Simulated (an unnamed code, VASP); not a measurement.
# BP: VASP beside the unnamed code

Wanted: the spread between two codes on one cell, functional and k mesh. The structure shown is the end of the unnamed-code relaxation below.

Method: plane waves, with VASP 6.6.1 beside it; HSE06, in the unnamed code.

## 1. The starting structure

It takes space group F-43m (No. 216, cubic). The conventional cell has a = 4.525 Å, b = 4.525 Å, c = 4.525 Å, α = 90.00°, β = 90.00°, γ = 90.00°. Nearest to B lie 4 P at 1.96 Å. P has 4 B at 1.96 Å nearest. Farther neighbours are not listed.

## 2. The unnamed code: relaxation, HSE06

The unnamed code runs on its default PAW (the set named soft_2) files.

This run makes the geometry at which the two programs are then compared.

The input, input.yaml:

```yaml
crystal:
  lattice:
    - [0.0, 2.274151938, 2.274151938]
    - [2.274151938, 0.0, 2.274151938]
    - [2.274151938, 2.274151938, 0.0]
  atoms:
    - { symbol: B, position: [0.0, 0.0, 0.0] }
    - { symbol: P, position: [0.25, 0.25, 0.25] }
kpoints:
  mp_grid: { grid: [6, 6, 6] }
hamiltonian:
  xc: hse06
scf:
  occupations: { method: fixed }
output:
  forces: true
  stress: true
  eigenvalues: true
relax:
  adjacent_minimum: "off"
  f_tol: 0.001
  max_steps: 60
  cell: { stress_tol: 0.01 }
```

Run with:

```sh
dft run input.yaml --threads 2 --pin off --max-ram 5120MiB --backend cpu --events-out ev --progress --plain --runs-dir out
```

Numbers of over 12 decimals in the logs are rounded to 6 here.

The log of the run:

```text
Engine: dft, x86_64-unknown-linux-gnu
Pseudopotentials: kind: paw
Pseudopotential: B, paw, valence charge 3, recommended cutoff 420 eV (normal), B.paw
Pseudopotential: P, paw, valence charge 5, recommended cutoff 420 eV (normal), P.paw
Functional definition: HSE06
  parameter a = 0.25
  parameter omega = 0.11/bohr
  exchange = pbe_x - a*pbe_x_sr(omega) + a*exact_x_sr(omega)
  correlation = pbe_c
davidson cushion auto → on  (no smearing: the cushion is to keep the highest requested band from converging to the state above it; pin scf.eigensolver.cushion to override)
Crystal: 2 atoms, lattice volume = 23.523 Å³
Basis set: ecut = 420 eV, 459 PW (Γ), exchange–correlation on 48×48×48 points (8 copies of the dense FFT grid, shifted against one another)
Bands: 8, of which v1, the nominal top of the filled ones, is band 4 counted from 1 (3 counted from 0)
Symmetry: 24 space group operations
Space group: F-43m (ITA 216), of the structure as read, at distance tolerance 2.9e-5 Å
k-points: 16 of 216 (time reversal used)
Non-local potential: B, projectors of the file, l = 0: 2, l = 1: 2, l = 2: 1
Non-local potential: P, projectors of the file, l = 0: 2, l = 1: 2, l = 2: 2
PAW form: soft (Blöchl's): semilocal exchange-correlation on the pseudo side does not see the compensation charge
PAW frozen core: B, regenerated for the run's functional, and the local potential with it (the file was generated under x = pbe(κ = 0.804, μ = 0.219515), c = pbe(β = 0.066725))
PAW frozen core: P, regenerated for the run's functional, and the local potential with it (the file was generated under x = pbe(κ = 0.804, μ = 0.219515), c = pbe(β = 0.066725))
PAW one-centre angular grid: B, 110 points (default); XC on 64 Gauss nodes
PAW one-centre angular grid: P, 110 points (default); XC on 64 Gauss nodes
Initial density: superposition of atomic densities (neutral atoms: chi_scale 0, normalization atom), corrected by the library's trained network
Initial wavefunctions: pseudopotential atomic-orbital guess
Functional: x = pbe(κ = 0.804, μ = 0.219515), c = pbe(β = 0.066725), warm-up for x = pbe(κ = 0.804, μ = 0.219515) + 0.25 (exact − pbe) at short range (hse, ω = 0.207870 Å⁻¹), c = pbe(β = 0.066725); HSE06 as pw.x's `hse` composes it (authors' and Libxc's form: `xc: wpbeh`)
SCF iter   1: F=—  HF=-912.425929 eV  |F-HF|=—  |Δ(HF+E_count)|=         —  Δρ=9.53e-4  dr2=6.57e-5  ethr=1.77e-3  ⟨swp⟩=2.0  Hψ=1002  notcnv=0
preconditioner: auto → none  [insulator: Δε(μ)=1.338 eV  Ē_g=12.753 eV  n_scr=0 (ndim 8)  ℏωp=21.7 eV  f_vac=0.000]
SCF iter   2: F=-912.426049 eV  HF=-912.426016 eV  |F-HF|=3.36e-5  |Δ(HF+E_count)|=   8.70e-5  Δρ=4.58e-4  dr2=1.11e-5  ethr=8.22e-7  ⟨swp⟩=3.6  Hψ=388  notcnv=0
SCF 1 stopped early in 2 iterations: F = -912.426049 eV  dr2 = 1.11e-5
  greatest PAW one-centre occupation: 0.773 electrons in one spin orbital (limit 2), on the P atom at site 1 (counted from 0), in its partial waves of l = 0
Initial density: handed on by an earlier stage of this run
Initial wavefunctions: those handed on with the density
Functional: x = pbe(κ = 0.804, μ = 0.219515) + 0.25 (exact − pbe) at short range (hse, ω = 0.207870 Å⁻¹), c = pbe(β = 0.066725); HSE06 as pw.x's `hse` composes it (authors' and Libxc's form: `xc: wpbeh`)
Exchange kernel: α = 0.2500, screened, ω = 0.2079 Å⁻¹, Wigner–Seitz truncation, v(0) = 1042.7652 eV·Å³, q-mesh 6×6×6, nearest image of the exchange supercell L = 19.30 Å, pair-density grid 12×12×12, without the augmentation charges, whose exchange is taken in its separable form by FFT convolution over the k-point mesh (sized by the pseudopotential files, 18×18×18 at the most), smooth part of the exact exchange by density-matrix convolution
Frozen-core exchange: fock
SCF iter   1: F=—  HF=-913.112843 eV  |F-HF|=—  |Δ(HF+E_count)|=         —  Δρ=4.38e-3  dr2=2.59e-3  ethr=1.39e-6  ⟨swp⟩=6.5  Hψ=737  notcnv=0
preconditioner: auto → none  [insulator: Δε(μ)=2.029 eV  Ē_g=14.539 eV  n_scr=0 (ndim 8)  ℏωp=21.7 eV  f_vac=0.000]
SCF iter   2: F=—  HF=-913.111803 eV  |F-HF|=—  |Δ(HF+E_count)|=   1.04e-3  Δρ=1.96e-3  dr2=5.97e-4  ethr=1.39e-6  ⟨swp⟩=3.3  Hψ=453  notcnv=0
SCF iter   3: F=—  HF=-913.113692 eV  |F-HF|=—  |Δ(HF+E_count)|=   1.89e-3  Δρ=6.42e-4  dr2=5.43e-5  ethr=1.39e-6  ⟨swp⟩=3.2  Hψ=448  notcnv=0
iter 4 solved again at ethr=1.48e-8 eV; its pass at ethr=6.19e-7 eV (dr2=1.19e-6 eV) is discarded
SCF iter   4: F=—  HF=-913.113673 eV  |F-HF|=—  |Δ(HF+E_count)|=   1.87e-5  Δρ=8.74e-5  dr2=4.22e-6  ethr=1.48e-8  ⟨swp⟩=2.9  Hψ=697  notcnv=0
SCF iter   5: F=-913.113698 eV  HF=-913.113699 eV  |F-HF|=6.55e-7  |Δ(HF+E_count)|=   2.52e-5  Δρ=8.69e-5  dr2=1.26e-6  ethr=1.48e-8  ⟨swp⟩=3.4  Hψ=455  notcnv=0
SCF 2 stopped early in 5 iterations: F = -913.113698 eV  dr2 = 1.26e-6
[...]
Crystal: 2 atoms, lattice volume = 23.162 Å³
Exchange kernel: α = 0.2500, screened, ω = 0.2079 Å⁻¹, Wigner–Seitz truncation, v(0) = 1042.5487 eV·Å³, q-mesh 6×6×6, nearest image of the exchange supercell L = 19.20 Å, pair-density grid 12×12×12, without the augmentation charges, whose exchange is taken in its separable form by FFT convolution over the k-point mesh (sized by the pseudopotential files, 18×18×18 at the most), smooth part of the exact exchange by density-matrix convolution
[...]
SCF 16 converged in 2 iterations: F = -913.116668 eV  dr2 = 6.84e-14
  Residual-converged pass: ⟨swp⟩=3.9  Hψ=349  notcnv=0  max |occ|·‖R‖ = 9.5e-9 eV (tolerance 1.0e-8 eV)  dr2=6.72e-14  dr2_onsite=1.81e-14  max |Δocc| = 0.0e0
hybrid outer 2: dexx = +6.359e-13 eV, tail = 1.85e-13 eV, Δε = 5.51e-6 eV (about 3.36e-7 eV left of the loop's levels)
relax step   6: F+E_penalty+E_count = -913.11666766 eV  Δ(F+E_penalty+E_count) = -1.797e-6 eV  max|allowed force component| = 9.714e-17 eV/Å  Δτ_max = 0.0000 Å  P = -0.000 GPa  Ω = 23.162 Å³  energy of the carried Pulay correction = +1.687e-6 eV  (8 SCF iters, accepted)
Exchange kernel: α = 0.2500, screened, ω = 0.2079 Å⁻¹, Wigner–Seitz truncation, v(0) = 1042.5487 eV·Å³, q-mesh 6×6×6, nearest image of the exchange supercell L = 19.20 Å, pair-density grid 12×12×12, without the augmentation charges, whose exchange is taken in its separable form by FFT convolution over the k-point mesh (sized by the pseudopotential files, 18×18×18 at the most), smooth part of the exact exchange by density-matrix convolution
Frozen-core exchange: fock
iter 1 solved again at ethr=1.00e-12 eV; its pass at ethr=1.00e-1 eV (dr2=5.49e-14 eV) is discarded
SCF iter   1: F=—  HF=-913.116668 eV  |F-HF|=—  |Δ(HF+E_count)|=         —  Δρ=3.51e-8  dr2=6.90e-14  ethr=1.00e-12  ⟨swp⟩=10.2  Hψ=1026  notcnv=0  reapply=1
preconditioner: auto → none  [insulator: Δε(μ)=2.225 eV  Ē_g=15.048 eV  n_scr=0 (ndim 8)  ℏωp=21.8 eV  f_vac=0.000]
SCF iter   2: F=-913.116668 eV  HF=-913.116668 eV  |F-HF|=1.14e-13  |Δ(HF+E_count)|=    0.00e0  Δρ=1.76e-8  dr2=2.13e-14  ethr=1.00e-12  ⟨swp⟩=2.0  Hψ=320  notcnv=0
SCF 17 converged in 2 iterations: F = -913.116668 eV  dr2 = 2.13e-14
hybrid outer 1: dexx = +1.421e-14 eV, tail = 3.83e-14 eV
Exchange kernel: α = 0.2500, screened, ω = 0.2079 Å⁻¹, Wigner–Seitz truncation, v(0) = 1042.5487 eV·Å³, q-mesh 6×6×6, nearest image of the exchange supercell L = 19.20 Å, pair-density grid 12×12×12, without the augmentation charges, whose exchange is taken in its separable form by FFT convolution over the k-point mesh (sized by the pseudopotential files, 18×18×18 at the most), smooth part of the exact exchange by density-matrix convolution
Frozen-core exchange: fock
SCF iter   1: F=—  HF=-913.116668 eV  |F-HF|=—  |Δ(HF+E_count)|=         —  Δρ=1.79e-8  dr2=1.68e-14  ethr=1.00e-12  ⟨swp⟩=9.3  Hψ=629  notcnv=0
preconditioner: auto → none  [insulator: Δε(μ)=2.048 eV  Ē_g=14.676 eV  n_scr=0 (ndim 8)  ℏωp=21.8 eV  f_vac=0.000]
SCF iter   2: F=-913.116668 eV  HF=-913.116668 eV  |F-HF|=2.27e-13  |Δ(HF+E_count)|=  2.27e-13  Δρ=8.94e-9  dr2=3.93e-15  ethr=1.00e-12  ⟨swp⟩=2.0  Hψ=320  notcnv=0
SCF 18 converged in 2 iterations: F = -913.116668 eV  dr2 = 3.93e-15
  Residual-converged pass: ⟨swp⟩=2.0  Hψ=250  notcnv=0  max |occ|·‖R‖ = 9.0e-9 eV (tolerance 1.0e-8 eV)  dr2=3.92e-15  dr2_onsite=8.83e-16  max |Δocc| = 0.0e0
hybrid outer 2: dexx = +7.105e-15 eV, tail = 9.60e-15 eV, Δε = 2.73e-8 eV (about 2.73e-8 eV left of the loop's levels)
relax step   7: F+E_penalty+E_count = -913.11666766 eV  Δ(F+E_penalty+E_count) = +1.137e-13 eV  max|allowed force component| = 1.015e-16 eV/Å  Δτ_max = 0.0000 Å  P = -0.000 GPa  Ω = 23.162 Å³  stress off target by 9.16e-5 GPa  SCF on the basis re-selected at this cell (its energy is not comparable with the rows above)  (4 SCF iters)
basis re-selected at this cell: Δ(F+E_penalty+E_count) = +1.137e-13 eV, ΔP = -0.000 GPa vs the last step (what re-selecting the basis moved, of the pressure what is left beyond the Pulay correction that the steps carried, after the strain that the cell walked since its last selection, with what the two solves' SCF thresholds leave and, on support functions, any second-order correction that the steps lacked; it is no  [...]
hybrid SCF converged: 2 outer / 4 inner (+0 warm-up), last move |dexx| = 7.11e-15 eV, tail = 9.60e-15 eV
Stability not checked: this state was not tested for a lower state beside it, because the functional holds exact exchange (a hybrid, or Hartree-Fock), whose exchange loop this test does not read (fock_operator; see scf.lower_state_search)
Free energy (F): -913.116668 eV
Frozen-core exchange: fock
Harris-Foulkes:  -913.116668 eV  (|F-HF|=2.27e-13)
Internal energy: -913.116668 eV  (E = F + TS)
E sigma→0 (E₀):  -913.116668 eV
Fermi energy:    8.970384 eV
--- Per-component energies (eV) ---
  E_band       = 14.202617
  E_kinetic    = 121.960976
  E_local      = -66.359585  (includes V_loc(G=0)·N_el)
  E_nonlocal   = 44.321788
  E_hartree    = 16.918852
  E_xc         = -77.572774
  E_vxc        = -81.725746  (∫ρ·V_xc dr)
  E_exx        = -13.775368  (= α·E_x^exact, valence–valence)
  E_paw        = -652.205174  (= ΣΔE_a)
  E_vpaw       = -10.281786  (= ΣTr[D̂ρ^β])
  E_aug_tail   = 0.000001  (compensation charges beyond the density's cutoff)
  E_ewald      = -286.317175
  E_core_change = -0.088209  (= ΣΔE_core)
  E_smearing   = -0.000000  (= −TS)
  E_closure    = 0.000000  (closes the sum)
  Σ components = -913.116668   (vs F -913.116668, Δ=0.00e0)
--- Forces (eV/Å), atoms counted from 1 ---
  atom   1  B      0.00000000    -0.00000000    -0.00000000
  atom   2  P     -0.00000000    -0.00000000     0.00000000
  max |Σ_I F_I| component: 1.67e-16 eV/Å
--- Stress (GPa, compression-positive) ---
       -0.000092       0.000000      -0.000000
        0.000000      -0.000092       0.000000
       -0.000000       0.000000      -0.000092
  P = ⅓ Tr σ = -0.0001 GPa (-0.001 kbar)
--- Band table (eV; the first three rows and the last of 16) ---
  k-point 0: bands = ["-8.2011", "8.9704", "8.9704", "8.9704", "13.3264", "13.3264", "13.3264", "17.7998"]
  k-point 1: bands = ["-7.6508", "5.8739", "8.2572", "8.2572", "13.9810", "14.3010", "14.3010", "19.1159"]
  k-point 2: bands = ["-6.0786", "1.5016", "7.3563", "7.3563", "13.8801", "14.8733", "14.8733", "20.4521"]
  k-point 15: bands = ["-2.5313", "-0.2583", "3.1345", "3.2691", "13.7011", "14.3644", "19.5210", "20.1948"]
--- Relaxed structure (5 steps of the walk, 5 accepted, 2 SCFs on fresh bases) ---
  F+E_penalty+E_count = -913.11666766 eV   max|allowed force component| = 1.015e-16 eV/Å   (the final SCF, on the basis selected at the relaxed cell)
  cell:  # Å, volume = 23.1617 Å³
    - [0, 2.262457, 2.262457]
    - [2.262457, 0, 2.262457]
    - [2.262457, 2.262457, 0]
  atoms:
    - { symbol: B, position: [0, 0, 0] }
    - { symbol: P, position: [0.250000, 0.250000, 0.250000] }
```

The job ended after 3.1 min (2 threads of Intel Xeon at 2.80GHz (Skylake/Cascade Lake), overloaded host).

In the SCF lines HF is the Harris–Foulkes energy and dr2 the Hartree energy of the density residual, in eV; the loop may stop once dr2 is under the threshold and the program's other checks hold. Hψ counts applications of the Hamiltonian.

(Part 1 of 2 ends here.)

[Lines on the potential files, build, host, timing and source positions are cut from VASP's logs without a mark.]

[Logs are printed without paths, hosts, clocks, repeated set-up lines and the standing remarks that a program may print on its own settings, such as how far it seeks lower states.]

[Hosts, paths, dates, database ids (printed as entryN), source tags and the programs' standing remarks are cut or masked in the printed files.]

[VASP runs that did not converge can be left out without a line of their own.]
